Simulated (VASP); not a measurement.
# Sr2HfSnO6 (Fm-3m) in VASP: single point with PBE

Aim: the single point of Sr2HfSnO6 with PBE.

Everything below comes from runs of VASP 6.6.1. Logs are shortened: lines on timing, memory, paths and dates and some standing lists are left out, and cuts for length are marked.

### Step 1. The cell of the first run

Symmetry: Fm-3m, No. 225, cubic system. Conventional cell: a = 8.247 Å, b = 8.247 Å, c = 8.247 Å, α = 90.00°, β = 90.00°, γ = 90.00°. Within 3.8 Å of Sr (site symmetry -43m) lie 12 O at 2.92 Å and 4 Hf at 3.57 Å and 4 Sn at 3.57 Å. Hf (site symmetry m-3m) has 6 O at 2.06 Å within 2.7 Å. Within 2.7 Å of Sn (site symmetry m-3m) lie 6 O at 2.06 Å. Within 2.7 Å of O (site symmetry 4mm) lie 1 Hf at 2.06 Å and 1 Sn at 2.06 Å.

### Step 2. Single point, PBE

The input, INCAR:

```
  PREC = Accurate
  ENCUT = 520
  EDIFF = 1E-6
  ISMEAR = 0
  SIGMA = 0.01
  LREAL = False
  LASPH = True
  NELM = 80
  ALGO = Normal
  ISIF = 2
  LWAVE = False
  LCHARG = True
  GGA = PE
  LELF = True
  LVHAR = True
  NBANDS = 51
```

The input, KPOINTS:

```
Automatic mesh
0
Gamma
  6 6 6
```

The input, POSCAR:

```
Sr2HfSnO6
1.0
    0.0000000000      4.1234884100      4.1234884100
    4.1234884100      0.0000000000      4.1234884100
    4.1234884100      4.1234884100      0.0000000000
Sr Hf Sn O
2 1 1 6
Direct
    0.2500000000      0.2500000000      0.2500000000
    0.7500000000      0.7500000000      0.7500000000
    0.0000000000      0.0000000000      0.0000000000
    0.5000000000      0.5000000000      0.5000000000
    0.7500410500      0.2499589500      0.2499589500
    0.2499589500      0.7500410500      0.7500410500
    0.2499589500      0.7500410500      0.2499589500
    0.7500410500      0.2499589500      0.7500410500
    0.2499589500      0.2499589500      0.7500410500
    0.7500410500      0.7500410500      0.2499589500
```

Potentials or basis: VASP PAW PBE potentials, release 64 (Sr_sv, Hf_pv, Sn_d, O).

Launch:

```bash
$ cat potpaw_PBE.64/Sr_sv/POTCAR potpaw_PBE.64/Hf_pv/POTCAR potpaw_PBE.64/Sn_d/POTCAR potpaw_PBE.64/O/POTCAR > POTCAR
$ mpirun -np 1 vasp_std > vasp.out
```

OUTCAR:

```text
PREC = Accurate
   ENCUT = 520
   EDIFF = 1E-6
   ISMEAR = 0
   LREAL = False
   LASPH = True
   NELM = 80
   ISIF = 2
   GGA = PE

 ion  position               nearest neighbor table
   1  0.250  0.250  0.250-   5 2.92   8 2.92  10 2.92   6 2.92   7 2.92  10 2.92   6 2.92   8 2.92
                             9 2.92   5 2.92   7 2.92   9 2.92   3 3.57   4 3.57   3 3.57   3 3.57
   2  0.750  0.750  0.750-   6 2.92   8 2.92  10 2.92   5 2.92   7 2.92  10 2.92   5 2.92   8 2.92
                             9 2.92   6 2.92   7 2.92   9 2.92   3 3.57   4 3.57   4 3.57   3 3.57
   3  0.000  0.000  0.000-   5 2.06   6 2.06   7 2.06   8 2.06   9 2.06  10 2.06   2 3.57   2 3.57
                             1 3.57   2 3.57   2 3.57   1 3.57   1 3.57   1 3.57
   4  0.500  0.500  0.500-   5 2.06   6 2.06   7 2.06   8 2.06   9 2.06  10 2.06   1 3.57   1 3.57
                             1 3.57   2 3.57   1 3.57   2 3.57   2 3.57   2 3.57
   5  0.750  0.250  0.250-   3 2.06   4 2.06   1 2.92   2 2.92   2 2.92   1 2.92
   6  0.250  0.750  0.750-   3 2.06   4 2.06   2 2.92   2 2.92   1 2.92   1 2.92
   7  0.250  0.750  0.250-   3 2.06   4 2.06   1 2.92   2 2.92   2 2.92   1 2.92
   8  0.750  0.250  0.750-   3 2.06   4 2.06   2 2.92   2 2.92   1 2.92   1 2.92
   9  0.250  0.250  0.750-   3 2.06   4 2.06   1 2.92   2 2.92   2 2.92   1 2.92
  10  0.750  0.750  0.250-   3 2.06   4 2.06   2 2.92   2 2.92   1 2.92   1 2.92

  LATTYP: Found a face centered cubic cell.
 ALAT       =     8.2469768200

  Lattice vectors:

 A1 = (   0.0000000000,   4.1234884100,   4.1234884100)
 A2 = (   4.1234884100,   0.0000000000,   4.1234884100)
 A3 = (   4.1234884100,   4.1234884100,   0.0000000000)

Analysis of symmetry for initial positions (statically):
=====================================================================
 Subroutine PRICEL returns:
 Original cell was already a primitive cell.

 Routine SETGRP: Setting up the symmetry group for a
 face centered cubic supercell.

 Subroutine GETGRP returns: Found 48 space group operations
 (whereof 48 operations were pure point group operations)
 out of a pool of 48 trial point group operations.

The static configuration has the point symmetry O_h .

Analysis of symmetry for dynamics (positions and initial velocities):
=====================================================================
 Subroutine PRICEL returns:
 Original cell was already a primitive cell.

 Routine SETGRP: Setting up the symmetry group for a
 face centered cubic supercell.

 Subroutine GETGRP returns: Found 48 space group operations
 (whereof 48 operations were pure point group operations)
 out of a pool of 48 trial point group operations.

The dynamic configuration has the point symmetry O_h .

 Subroutine INISYM returns: Found 48 space group operations
 (whereof 48 operations are pure point group operations),
 and found     1 'primitive' translations

----------------------------------------------------------------------------------------

                                     Primitive cell

  volume of cell :     140.2246

  direct lattice vectors                    reciprocal lattice vectors
     0.000000000  4.123488410  4.123488410    -0.121256555  0.121256555  0.121256555
     4.123488410  0.000000000  4.123488410     0.121256555 -0.121256555  0.121256555
     4.123488410  4.123488410  0.000000000     0.121256555  0.121256555 -0.121256555

  length of vectors
     5.831493234  5.831493234  5.831493234     0.210022514  0.210022514  0.210022514

  position of ions in fractional coordinates (direct lattice)
     0.250000000  0.250000000  0.250000000
     0.750000000  0.750000000  0.750000000
     0.000000000  0.000000000  0.000000000
     0.500000000  0.500000000  0.500000000
     0.750041050  0.249958950  0.249958950
     0.249958950  0.750041050  0.750041050
     0.249958950  0.750041050  0.249958950
     0.750041050  0.249958950  0.750041050
     0.249958950  0.249958950  0.750041050
     0.750041050  0.750041050  0.249958950

  ion indices of the primitive-cell ions
   primitive index   ion index
                 1           1
                 2           2
                 3           3
                 4           4
                 5           5
                 6           6
                 7           7
                 8           8
                 9           9
                10          10

----------------------------------------------------------------------------------------

 KPOINTS: Automatic mesh

Automatic generation of k-mesh.
 Grid dimensions read from file:
 generate k-points for:    6    6    6

 Generating k-lattice:

  Cartesian coordinates                     Fractional coordinates (reciprocal lattice)
    -0.020209426  0.020209426  0.020209426     0.166666667  0.000000000  0.000000000
     0.020209426 -0.020209426  0.020209426     0.000000000  0.166666667  0.000000000
     0.020209426  0.020209426 -0.020209426     0.000000000  0.000000000  0.166666667

  Length of vectors
     0.035003752  0.035003752  0.035003752

  Shift w.r.t. Gamma in fractional coordinates (k-lattice)
     0.000000000  0.000000000  0.000000000

 Subroutine IBZKPT returns following result:
 ===========================================

 Found     16 irreducible k-points:

 Following reciprocal coordinates:
            Coordinates               Weight
  0.000000  0.000000  0.000000      1.000000
  0.166667  0.000000  0.000000      8.000000
  0.333333  0.000000  0.000000      8.000000
  0.500000  0.000000  0.000000      4.000000
  0.166667  0.166667  0.000000      6.000000
  0.333333  0.166667  0.000000     24.000000
[... 8 lines left out ...]
 -0.333333  0.333333  0.166667     24.000000
 -0.333333  0.500000  0.166667     12.000000
   k-points           NKPTS =     16   k-points in BZ     NKDIM =     16   number of bands    NBANDS=     51
   number of dos      NEDOS =    301   number of ions     NIONS =     10
   total plane-waves  NPLWV = 110592
   dimension x,y,z NGX =    48 NGY =   48 NGZ =   48
   dimension x,y,z NGXF=    96 NGYF=   96 NGZF=   96
   ions per type =               2   1   1   6
   NGX,Y,Z   is equivalent  to a cutoff of  13.68, 13.68, 13.68 a.u.
   NGXF,Y,Z  is equivalent  to a cutoff of  27.37, 27.37, 27.37 a.u.
 SYSTEM =  unknown system
   PREC   = accura    normal or accurate (medium, high low for compatibility)
   ISTART =      0    job   : 0-new  1-cont  2-samecut
   ICHARG =      2    charge: 1-file 2-atom 10-const
   ISPIN  =      1    spin polarized calculation?
   LNONCOLLINEAR =      F non collinear calculations
   LSORBIT =      F    spin-orbit coupling
   LASPH  =      T    aspherical Exc in radial PAW
   ENCUT  =  520.0 eV  38.22 Ry    6.18 a.u.  10.84 10.84 10.84*2*pi/ulx,y,z
   NELM   =     80;   NELMIN=  2; NELMDL= -5     # of ELM steps
   EDIFF  = 0.1E-05   stopping-criterion for ELM
   LREAL  =      F    real-space projection
   EDIFFG = 0.1E-04   stopping-criterion for IOM
   NSW    =      0    number of steps for IOM
   IBRION =     -1    ionic relax: 0-MD 1-quasi-New 2-CG
   NFREE  =      0    steps in history (QN), initial steepest desc. (CG)
   ISIF   =      2    stress and relaxation
   ISYM   =      2    0-nonsym 1-usesym 2-fastsym
   POTIM  = 0.5000    time-step for ionic-motion
   TEBEG  =    0.0;   TEEND  =   0.0 temperature during run
   PSTRESS=    0.0 pullay stress
   NELECT =      80.0000    total number of electrons
   NUPDOWN=      -1.0000    fix difference up-down
   EMIN   =  10.00;   EMAX   =-10.00  energy-range for DOS
   EFERMI =   0.00;   METHOD = LEGACY
   ISMEAR =     0;   SIGMA  =   0.01  broadening in eV -4-tet -1-fermi 0-gaus
   EFERMI_NEDOS =   21; number of points for ismear=-14 and -15
   IALGO  =     38    algorithm
   IMIX   =      4    mixing-type and parameters
     AMIX     =   0.40;   BMIX     =  1.00
     AMIX_MAG =   1.60;   BMIX_MAG =  1.00
  volume/ion in A,a.u.               =      14.02        94.63
  Fermi-wavevector in a.u.,A,eV,Ry     =   1.357782  2.565836 25.083320  1.843572
  Thomas-Fermi vector in A             =   2.484671
   LORBIT       =      0    0 simple, 1 ext, 2 COOP (PROOUT), +10 PAW based schemes
   GGA     = PE    functional components
   LHFCALC =     F    Hartree Fock is set to
   AEXX    =    0.0000 exact exchange contribution
   IVDW    =     0    specifies the selected vdW correction
   LEPSILON=     F    determine dielectric tensor
   LRPA    =     F    only Hartree local field effects (RPA)
 non-spin polarized calculation
 Gauss-broadening in eV      SIGMA  =   0.01
  energy-cutoff  :      520.00
  volume of cell :      140.22
 maximum number of plane-waves:      3812
 NGX is ok and might be reduce to    48
   NGX = 21   NGY = 21   NGZ = 21

 number of electron      79.9999984 magnetization

 Free energy of the ion-electron system (eV)
  ---------------------------------------------------
  ext. energy  EPLUGINS =         0.00000000
  ---------------------------------------------------
  free energy    TOTEN  =       -74.66984927 eV

  energy without entropy =      -74.66984927  energy(sigma->0) =      -74.66984927

 E-fermi :   3.4144     XC(G=0): -10.6908

 val. band max:        3.2892433371   @ k =   0.0000   0.0000   0.0000
 cond. band min:       7.0506374994   @ k =   0.0000   0.0000   0.0000
 fundamental gap:      3.7613941623
 Fermi energy:         3.4143718346

 k-point     1 :       0.0000    0.0000    0.0000
  band No.  band energies     occupation
      1     -30.0444      2.00000
      2     -30.0172      2.00000
      3     -25.6124      2.00000
      4     -25.6124      2.00000
      5     -25.6124      2.00000
      6     -16.8511      2.00000
[... 43 lines left out ...]
     50       9.7834      0.00000
     51      11.6964      0.00000

 k-point     2 :       0.1667    0.0000    0.0000
  band No.  band energies     occupation
      1     -30.0425      2.00000
      2     -30.0189      2.00000
      3     -25.6125      2.00000
      4     -25.6125      2.00000
      5     -25.6124      2.00000
      6     -16.8461      2.00000
[... 43 lines left out ...]
     50      10.0401      0.00000
     51      11.5904      0.00000

 k-point     3 :       0.3333    0.0000    0.0000
  band No.  band energies     occupation
      1     -30.0375      2.00000
      2     -30.0237      2.00000
      3     -25.6126      2.00000
      4     -25.6126      2.00000
      5     -25.6125      2.00000
      6     -16.8359      2.00000
[... 43 lines left out ...]
     50      10.5644      0.00000
     51      11.4210      0.00000
[... 595 lines left out ...]
 k-point    15 :      -0.3333    0.3333    0.1667
  band No.  band energies     occupation
      1     -30.0305      2.00000
      2     -30.0303      2.00000
      3     -25.6132      2.00000
      4     -25.6123      2.00000
      5     -25.6123      2.00000
      6     -16.8579      2.00000
[... 43 lines left out ...]
     50      11.0233      0.00000
     51      11.1864      0.00000

 k-point    16 :      -0.3333    0.5000    0.1667
  band No.  band energies     occupation
      1     -30.0328      2.00000
      2     -30.0280      2.00000
      3     -25.6133      2.00000
      4     -25.6127      2.00000
      5     -25.6117      2.00000
      6     -16.8677      2.00000
[... 43 lines left out ...]
     50      11.1590      0.00000
     51      11.2878      0.00000

------------------------ aborting loop because EDIFF is reached ----------------------------------------

  FORCE on cell =-STRESS in cart. coord.  units (eV):
  Direction    XX          YY          ZZ          XY          YZ          ZX
  --------------------------------------------------------------------------------------
  -------------------------------------------------------------------------------------
  Total       -0.0756789     -0.0756789     -0.0756789     -0.0000000      0.0000000     -0.0000000
  in kB       -0.8646914     -0.8646914     -0.8646914     -0.0000000      0.0000000     -0.0000000
  external PRESSURE =      -0.8646914 kB  Pullay stress =       0.0000000 kB

 VOLUME and BASIS-vectors are now :
 -----------------------------------------------------------------------------
  energy-cutoff  :      520.00
  volume of cell :      140.22
      direct lattice vectors                 reciprocal lattice vectors
     0.000000000  4.123488410  4.123488410    -0.121256555  0.121256555  0.121256555
     4.123488410  0.000000000  4.123488410     0.121256555 -0.121256555  0.121256555
     4.123488410  4.123488410  0.000000000     0.121256555  0.121256555 -0.121256555

 POSITION                                       TOTAL-FORCE (eV/Angst)
 -----------------------------------------------------------------------------------
      2.06174      2.06174      2.06174        -0.000000      0.000000     -0.000000
      6.18523      6.18523      6.18523         0.000000      0.000000     -0.000000
      0.00000      0.00000      0.00000         0.000000      0.000000     -0.000000
      4.12349      4.12349      4.12349         0.000000      0.000000     -0.000000
      2.06141      4.12349      4.12349        -0.018682      0.000000     -0.000000
      6.18557      4.12349      4.12349         0.018682      0.000000     -0.000000
      4.12349      2.06141      4.12349         0.000000     -0.018682     -0.000000
      4.12349      6.18557      4.12349         0.000000      0.018682     -0.000000
      4.12349      4.12349      2.06141         0.000000      0.000000     -0.018682
      4.12349      4.12349      6.18557         0.000000      0.000000      0.018682
 -----------------------------------------------------------------------------------
    total drift:                                0.000000      0.000000      0.000000

  FREE ENERGIE OF THE ION-ELECTRON SYSTEM (eV)
  ---------------------------------------------------
  free  energy   TOTEN  =       -74.6698492667 eV

  energy  without entropy=      -74.6698492667  energy(sigma->0) =      -74.66984927
```

Run time: 3.2 min. Hardware: 1 thread of Intel Xeon Platinum 8488C (Sapphire Rapids), shared host; peak memory 0.37 GiB.

What came out:

```
Free energy            : -74.6698 eV
Pressure               : -0.1 GPa
Band gap on the k mesh : 3.76 eV
```

Levels at points of the mesh, in eV from the valence-band top:
```tsv
k point	band 38	band 39	band 40	band 41	band 42	band 43
(0.00, 0.00, 0.00)	0.00	0.00	0.00	3.76	5.10	5.10
(0.50, 0.00, 0.00)	-0.52	-0.44	-0.44	5.45	5.46	5.46
(0.50, 0.50, 0.00)	-0.97	-0.97	-0.07	4.36	5.72	6.42
```

Caveat: spin-orbit coupling is left out, which moves the levels of the heavy elements. A k mesh can miss the band edges.
